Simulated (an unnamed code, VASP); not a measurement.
# Cross-check of Sn4Pd between VASP and the unnamed code, part 2 of 3

Wanted: the spread between two codes on one cell, functional and k mesh.  The cell comes out of the VASP series on this material, whose earlier steps may have relaxed, scaled or displaced it; both programs get it as it stands.

VASP 6.6.1 and the unnamed code.

So far: The starting structure; VASP: single point, PBE with D3(BJ).

## 3. The unnamed code: single point, PBE with D3(BJ)

Level of this step: the unnamed code beside VASP: Kohn-Sham DFT, plane waves, PBE with D3(BJ) (unnamed code).

The unnamed code runs on its default PAW (the set named soft_2) files.

The same cell, functional, mesh and smearing now go to the unnamed code, which takes its cutoff from its data sets.

Input file input.yaml:

```yaml
crystal:
  lattice:
    - [3.23781762, -5.78584988, 0.0]
    - [3.23781762, 5.78584988, 0.0]
    - [0.0, 0.0, 6.33514118]
  atoms:
    - { symbol: Sn, position: [0.041779275, 0.29799061, 0.830238114] }
    - { symbol: Sn, position: [0.70200939, 0.958220725, 0.169761886] }
    - { symbol: Sn, position: [0.541779275, 0.79799061, 0.669761886] }
    - { symbol: Sn, position: [0.20200939, 0.458220725, 0.330238114] }
    - { symbol: Sn, position: [0.458220725, 0.20200939, 0.669761886] }
    - { symbol: Sn, position: [0.79799061, 0.541779275, 0.330238114] }
    - { symbol: Sn, position: [0.958220725, 0.70200939, 0.830238114] }
    - { symbol: Sn, position: [0.29799061, 0.041779275, 0.169761886] }
    - { symbol: Pd, position: [0.5, 0.5, 0.0] }
    - { symbol: Pd, position: [0.0, 0.0, 0.5] }
hamiltonian:
  xc: pbe
  pseudopotentials: { kind: paw }
  dispersion: d3bj
kpoints:
  mp_grid: { grid: [5, 5, 5] }
scf:
  occupations: { method: tetrahedron }
output:
  forces: true
  stress: true
```

Launch:

```bash
$ dft run input.yaml --threads 4 --pin off --max-ram 9216MiB --backend cpu --events-out ev --progress --plain --runs-dir out
```

Numbers of over 12 decimals in the logs are rounded to 6 here.

The log of the run:

```text
Warning: output.forces, output.stress, relax.cell or npt_langevin: where a Kohn–Sham band that disperses or a degenerate level is filled in part under the method tetrahedron, the forces or the stress that this run publishes need not agree with its energy (scf.occupations.method in the input reference, under Limitations); prefer a smearing scheme for the forces or the stress
band count auto-derived: 90 (N_el = 148.0; filled up to band 74; 89 by the electrons, moments and atoms)
Engine: dft, aarch64-unknown-linux-gnu
Pseudopotentials: kind: paw
Pseudopotential: Sn, paw, valence charge 14, recommended cutoff 420 eV (normal), Sn.paw
Pseudopotential: Pd, paw, valence charge 18, recommended cutoff 420 eV (normal), Pd.paw
Functional definition: PBE
  parameter kappa = 0.804
  parameter beta = 0.066725
  exchange = pbe_x(kappa = kappa, mu = beta*pi^2/3)
  correlation = pbe_c(beta = beta)
Crystal: 10 atoms, lattice volume = 237.359 Å³
Basis set: ecut = 420 eV, 4637 PW (Γ), exchange–correlation on 90×90×90 points (8 copies of the dense FFT grid, shifted against one another)
Bands: 90, of which v1, the nominal top of the filled ones, is band 74 counted from 1 (73 counted from 0)
Symmetry: 8 space group operations
Space group: Ccce (ITA 68), of the structure as read, at distance tolerance 6.2e-5 Å
k-points: 27 of 125
Non-local potential: Sn, projectors of the file, l = 0: 2, l = 1: 2, l = 2: 2, l = 3: 2
Non-local potential: Pd, projectors of the file, l = 0: 2, l = 1: 2, l = 2: 2, l = 3: 1
PAW form: soft (Blöchl's): semilocal exchange-correlation on the pseudo side does not see the compensation charge
PAW one-centre angular grid: Sn, 590 points (default); XC on 64 Gauss nodes
PAW one-centre angular grid: Pd, 590 points (default); XC on 64 Gauss nodes
Initial density: superposition of atomic densities (neutral atoms: chi_scale 0, normalization atom), corrected by the library's trained network
Initial wavefunctions: pseudopotential atomic-orbital guess
Functional: x = pbe(κ = 0.804, μ = 0.219515), c = pbe(β = 0.066725)
SCF iter   1: F=—  HF=-62145.921365 eV  |F-HF|=—  |Δ(HF+E_count)|=         —  Δρ=1.95e-3  dr2=5.53e-3  ethr=1.77e-3  ⟨swp⟩=6.0  Hψ=9206  notcnv=0  defer=40
preconditioner: auto → Kerker (q_TF=auto, 2.522 Å⁻¹)  [metal: no gap  n_scr=70 (ndim 8)  ℏωp=27.7 eV  f_vac=0.000]
SCF iter   2: F=—  HF=-62145.924262 eV  |F-HF|=—  |Δ(HF+E_count)|=   2.90e-3  Δρ=1.16e-3  dr2=2.07e-3  ethr=3.74e-6  ⟨swp⟩=3.9  Hψ=5711  notcnv=0  defer=230
SCF iter   3: F=—  HF=-62145.924846 eV  |F-HF|=—  |Δ(HF+E_count)|=   5.84e-4  Δρ=5.68e-4  dr2=9.32e-4  ethr=1.40e-6  ⟨swp⟩=2.1  Hψ=3100  notcnv=0  defer=230
SCF iter   4: F=—  HF=-62145.924894 eV  |F-HF|=—  |Δ(HF+E_count)|=   4.79e-5  Δρ=1.33e-4  dr2=3.57e-5  ethr=6.30e-7  ⟨swp⟩=2.0  Hψ=4346  notcnv=0  defer=230
SCF iter   5: F=—  HF=-62145.924796 eV  |F-HF|=—  |Δ(HF+E_count)|=   9.77e-5  Δρ=5.68e-5  dr2=6.74e-6  ethr=2.41e-8  ⟨swp⟩=3.0  Hψ=4347  notcnv=0  defer=230
SCF iter   6: F=—  HF=-62145.924799 eV  |F-HF|=—  |Δ(HF+E_count)|=   3.00e-6  Δρ=1.47e-5  dr2=7.31e-7  ethr=4.55e-9  ⟨swp⟩=2.2  Hψ=2898  notcnv=0  defer=230
SCF iter   7: F=-62145.924797 eV  HF=-62145.924797 eV  |F-HF|=7.93e-9  |Δ(HF+E_count)|=   1.73e-6  Δρ=4.28e-6  dr2=6.19e-8  ethr=6.76e-11  ⟨swp⟩=7.0  Hψ=12013  notcnv=0
SCF 1 converged in 7 iterations: F = -62145.924797 eV  dr2 = 6.19e-8
  greatest PAW one-centre occupation: 0.999 electrons in one spin orbital (limit 2), on the Pd atom at site 9 (counted from 0), in its partial waves of l = 0
SCF converged after 7 iterations
Stability not checked: this state was not tested for a lower state beside it, because cold or Methfessel-Paxton smearing, or corrected tetrahedra, fill the levels in a way that the test cannot read (fill_not_monotonic; see scf.lower_state_search)
Free energy (F): -62145.924797 eV
Harris-Foulkes:  -62145.924797 eV  (|F-HF|=7.93e-9)
Internal energy: -62145.923931 eV  (E = F + TS)
E sigma→0 (E₀):  -62145.924797 eV
Entropy (-TS):   -0.000866 eV (-0.087 meV/atom)
Fermi energy:    12.547573 eV
--- Per-component energies (eV) ---
  E_band       = -1029.481143
  E_kinetic    = 2526.249043
  E_local      = -11894.412949  (includes V_loc(G=0)·N_el)
  E_nonlocal   = 174.272643
  E_hartree    = 6432.001296
  E_xc         = -3401.688609
  E_vxc        = -1196.947442  (∫ρ·V_xc dr)
  E_paw        = -40592.007500  (= ΣΔE_a)
  E_vpaw       = -3502.650621  (= ΣTr[D̂ρ^β])
  E_aug_tail   = 0.000419  (compensation charges beyond the density's cutoff)
  E_ewald      = -15385.967281
  E_disp       = -4.370993  (pairwise vdW)
  E_smearing   = -0.000866  (= −TS)
  E_closure    = 0.000000  (closes the sum)
  Σ components = -62145.924797   (vs F -62145.924797, Δ=0.00e0)
--- Forces (eV/Å), atoms counted from 1 ---
  atom   1  Sn    -0.00178827    -0.03907964     0.00774732
  atom   2  Sn     0.00178827    -0.03907964    -0.00774732
  atom   3  Sn    -0.00178827    -0.03907964    -0.00774732
  atom   4  Sn     0.00178827    -0.03907964     0.00774732
  atom   5  Sn     0.00178827     0.03907964    -0.00774732
  atom   6  Sn    -0.00178827     0.03907964     0.00774732
  atom   7  Sn     0.00178827     0.03907964     0.00774732
  atom   8  Sn    -0.00178827     0.03907964    -0.00774732
  atom   9  Pd    -0.00000000    -0.00000000     0.00000000
  atom  10  Pd     0.00000000     0.00000000    -0.00000000
  max |Σ_I F_I| component: 4.34e-18 eV/Å
--- Stress (GPa, compression-positive) ---
       -0.253954      -0.000000       0.000000
       -0.000000       0.086397      -0.000000
        0.000000      -0.000000       0.280125
  P = ⅓ Tr σ = 0.0375 GPa (0.375 kbar)
--- Band table (eV; the first three rows and the last of 27) ---
  k-point 0: bands = [... 70 lower, 10.5407, 10.7475, 11.7227, 12.1436, 12.3654, 12.4548, 12.5355, 12.8729, ... 12 higher]
  k-point 1: bands = [... 70 lower, 10.2359, 10.2697, 11.0847, 12.5759, 13.0369, 13.2320, 13.2393, 14.1086, ... 12 higher]
  k-point 2: bands = [... 70 lower, 10.0860, 10.1261, 10.8691, 12.5865, 14.2450, 14.4838, 14.8724, 15.3819, ... 12 higher]
  k-point 26: bands = [... 70 lower, 11.6867, 12.1005, 12.1668, 12.2335, 12.6761, 13.1195, 13.2755, 14.0080, ... 12 higher]
```

It took 9.6 s on 4 threads of Arm Neoverse V1, shared host; peak memory 1 GiB.

Reading the cycles: dr2 is the Hartree energy of the density residual (eV), the measure of convergence; HF is the Harris–Foulkes estimate of the energy, which meets the free energy F at convergence.

The run ends at a pressure of 0.04 GPa, with forces up to 0.040 eV/Å.

## 4. Comparison

Known differences besides the PAW data sets themselves: the data sets hold 148 valence electrons in the unnamed code (default PAW (the set named soft_2) files) and 132 in VASP; the cutoff is 420 eV in the unnamed code and 400 eV in VASP. Total energies have different zeros and are not compared.

Compared:

```
      quantity  unnamed  VASP  difference
pressure (GPa)    0.04  -0.09       +0.12
```

Forces (eV/Å; atoms numbered as in POSCAR):

```
atom         unnamed x, y, z            VASP x, y, z
 Sn1   -0.002, -0.039, 0.008   -0.003, -0.038, 0.013
 Sn2   0.002, -0.039, -0.008   0.003, -0.038, -0.013
 Sn3  -0.002, -0.039, -0.008  -0.003, -0.038, -0.013
 Sn4    0.002, -0.039, 0.008    0.003, -0.038, 0.013
 Sn5    0.002, 0.039, -0.008    0.003, 0.038, -0.013
 Sn6    -0.002, 0.039, 0.008    -0.003, 0.038, 0.013
 Sn7     0.002, 0.039, 0.008     0.003, 0.038, 0.013
 Sn8   -0.002, 0.039, -0.008   -0.003, 0.038, -0.013
 Pd9     0.000, 0.000, 0.000     0.000, 0.000, 0.000
Pd10     0.000, 0.000, 0.000     0.000, 0.000, 0.000
```

The forces differ by 3.1 meV/Å r.m.s., which is 14.7 % of the r.m.s. force of 0.02 eV/Å (both taken over all components). The unnamed code's pressure holds a Pulay correction of 0.05 GPa; VASP's holds none.

## 5. VASP: band structure, PBE with D3(BJ), spin-orbit coupling

Levels along a path test the potential and the projectors away from the mesh points.

Input file INCAR:

```
SYSTEM = Sn4Pd
PREC = Accurate
ENCUT = 400
EDIFF = 1E-06
NELM = 100
ISMEAR = 1
SIGMA = 0.2
LREAL = .FALSE.
ALGO = Normal
GGA = PE
IVDW = 12
LNONCOLLINEAR = .TRUE.
MAGMOM = 0 0 0 0 0 0 0 0 0 0 0 0 0 0 0 0 0 0 0 0 0 0 0 0 0 0 0 0 0 0
NBANDS = 162
GGA_COMPAT = .FALSE.
LASPH = .TRUE.
LSORBIT = .TRUE.
LMAXMIX = 4
LORBIT = 11
LWAVE = .FALSE.
LCHARG = .FALSE.
KPAR = 2
NCORE = 4
```

Input file POSCAR:

```
Sn4Pd
1.0
    3.2378176200     -5.7858498800      0.0000000000
    3.2378176200      5.7858498800      0.0000000000
    0.0000000000      0.0000000000      6.3351411800
Sn Pd
8 2
Direct
    0.0417792750      0.2979906100      0.8302381140
    0.7020093900      0.9582207250      0.1697618860
    0.5417792750      0.7979906100      0.6697618860
    0.2020093900      0.4582207250      0.3302381140
    0.4582207250      0.2020093900      0.6697618860
    0.7979906100      0.5417792750      0.3302381140
    0.9582207250      0.7020093900      0.8302381140
    0.2979906100      0.0417792750      0.1697618860
    0.5000000000      0.5000000000      0.0000000000
    0.0000000000      0.0000000000      0.5000000000
```

Input file KPOINTS:

```
Automatic mesh
0
Gamma
3 3 3
0 0 0
```

Input file KPOINTS_OPT:

```
Line mode
12
Line-mode
Reciprocal
  0.00000000   0.00000000   0.00000000 GAMMA
  0.32829075   0.32829075   0.00000000 X

  0.32829075   0.32829075   0.00000000 X
  0.00000000   0.50000000   0.00000000 S

  0.00000000   0.50000000   0.00000000 S
  0.00000000   0.50000000   0.50000000 R

  0.00000000   0.50000000   0.50000000 R
  0.32829075   0.32829075   0.50000000 A

  0.32829075   0.32829075   0.50000000 A
  0.00000000   0.00000000   0.50000000 Z

  0.00000000   0.00000000   0.50000000 Z
  0.00000000   0.00000000   0.00000000 GAMMA

  0.00000000   0.00000000   0.00000000 GAMMA
 -0.50000000   0.50000000   0.00000000 Y

 -0.50000000   0.50000000   0.00000000 Y
 -0.32829075   0.67170925   0.00000000 X1

 -0.32829075   0.67170925   0.00000000 X1
 -0.32829075   0.67170925   0.50000000 A1

 -0.32829075   0.67170925   0.50000000 A1
 -0.50000000   0.50000000   0.50000000 T

 -0.50000000   0.50000000   0.50000000 T
 -0.50000000   0.50000000   0.00000000 Y

  0.00000000   0.00000000   0.50000000 Z
 -0.50000000   0.50000000   0.50000000 T
```

Potentials, in the order of the species: Sn_d and Pd (PBE family, release 64).

Launch:

```bash
$ mpirun -np 8 vasp_ncl
```

The log of the run:

```text
[banner, memory and clock lines left out]
running    8 mpi-ranks, on    1 nodes
[...]
LDA part: xc-table for (Slater+PW92), standard interpolation
 POSCAR, INCAR and KPOINTS ok, starting setup
[...]
entering main loop
       N       E                     dE             d eps       ncg     rms          rms(c)
DAV:   1     0.176640841067E+04    0.17664E+04   -0.48074E+04  2640   0.226E+03
DAV:   2     0.312193741698E+03   -0.14542E+04   -0.14167E+04  2592   0.666E+02
DAV:   3    -0.118944608886E+02   -0.32409E+03   -0.30724E+03  2668   0.248E+02
DAV:   4    -0.431848574225E+02   -0.31290E+02   -0.29714E+02  2984   0.806E+01
[...]
DAV:  13    -0.438772522186E+02   -0.15688E-05   -0.61064E-06  3000   0.123E-02    0.731E-03
DAV:  14    -0.438772512159E+02    0.10027E-05   -0.19400E-06  2160   0.916E-03    0.339E-03
DAV:  15    -0.438772507530E+02    0.46286E-06   -0.65199E-07  1648   0.445E-03
   1 F= -.48246939E+02 E0= -.48245418E+02  d E =-.456401E-02  mag=    -0.0000     0.0000     0.0000
 Start KPOINTS_OPT (optional k-point list driver)
k-point batch [1-8\144]
       N       E                     dE             ncg
DAV:   1     0.846319974973E+04    0.46607E+04     2648
DAV:   2    -0.340132634168E+04   -0.11865E+05     2592
DAV:   3    -0.601708011753E+04   -0.26158E+04     2700
DAV:   4    -0.624981889208E+04   -0.23274E+03     2928
[...]
DAV:   8    -0.625862351155E+04   -0.16276E-03     3984
DAV:   9    -0.625862351433E+04   -0.27869E-05     2776
DAV:  10    -0.625862351448E+04   -0.14695E-06     1792
[...]
k-point batch [137-144\144]
       N       E                     dE             ncg
DAV:   1     0.834578485927E+04   -0.92959E+04     2608
DAV:   2    -0.338451785484E+04   -0.11730E+05     2592
DAV:   3    -0.595347859715E+04   -0.25690E+04     2720
DAV:   4    -0.619817417616E+04   -0.24470E+03     2920
[...]
DAV:   8    -0.620830221213E+04   -0.16992E-03     3912
DAV:   9    -0.620830221548E+04   -0.33581E-05     2904
DAV:  10    -0.620830221563E+04   -0.14093E-06     1784
```

(Part 2 of 3 ends here.)

[Lines on the potential files, build, host, timing and source positions are cut from VASP's logs without a mark.]

[Logs are printed without paths, hosts, clocks, repeated set-up lines and the standing remarks that a program may print on its own settings, such as how far it seeks lower states.]

[Hosts, paths, dates, database ids (printed as entryN), source tags and the programs' standing remarks are cut or masked in the printed files.]
